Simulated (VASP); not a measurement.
Set up this calculation in VASP 6.6.1, as the native input.

- Task: single point
- Functional: PBE
- Potentials or basis: VASP PAW PBE potentials, release 64 (Si)
- Cutoff: 520 eV
- k mesh: 8 × 8 × 8
- Occupations: gaussian, width 0.05 eV
- Spin: no spin polarisation
- Dipole correction: no
- Further INCAR settings: ALGO = Normal; EDIFF = 1e-06; NBANDS = 11

The structure of Si lies in POSCAR:

```
Si
1.0
    0.0000000000      2.6390440277      2.9261938960
    2.6390440277      0.0000000000      2.9261938960
    2.6390440277      2.6390440277      0.0000000000
Si
2
Direct
    0.5000000000      0.5000000000      0.5000000000
    0.7500000000      0.7500000000      0.7500000000
```

This cell differs from its parent crystal: strain +e along x and -e along y +0.0000, strain +e along z and -e/2 along x and y +0.0700.

One way to write it, as run:

INCAR

```
SYSTEM = Si
PREC     = Accurate       ! precision mode
ENCUT    = 520            ! plane-wave cutoff, eV
EDIFF    = 1E-6           ! SCF threshold, eV
ISMEAR   = 0              ! smearing method
SIGMA    = 0.05           ! smearing width, eV
LREAL    = .FALSE.        ! projectors in reciprocal space
LASPH    = .TRUE.         ! aspherical terms in the spheres
NELM     = 60             ! most SCF steps
ALGO     = Normal         ! electronic algorithm
ISIF     = 2              ! what is computed and relaxed
LWAVE    = .FALSE.        ! write WAVECAR
LCHARG   = .FALSE.        ! write CHGCAR
GGA      = PE             ! functional
NBANDS   = 11             ! bands
```

KPOINTS

```
regular mesh
0
G
  8 8 8
  0 0 0
```

Potentials or basis: VASP PAW PBE potentials, release 64 (Si).

Run with:

```console
$ cat potpaw_PBE.64/Si/POTCAR > POTCAR
$ mpirun -np 1 vasp_std > vasp.out
```

It gave:

The pressure is 0.0 GPa and the band gap on the k mesh is 0.08 eV (least direct gap 1.76 eV).

Caveat: the cell differs from its parent crystal (strain +e along x and -e along y +0.0000, strain +e along z and -e/2 along x and y +0.0700).

Wall time 12 s on 1 thread of Intel(R) Xeon(R) Platinum 8488C (Sapphire Rapids), on a shared host, peak memory 0.16 GiB.
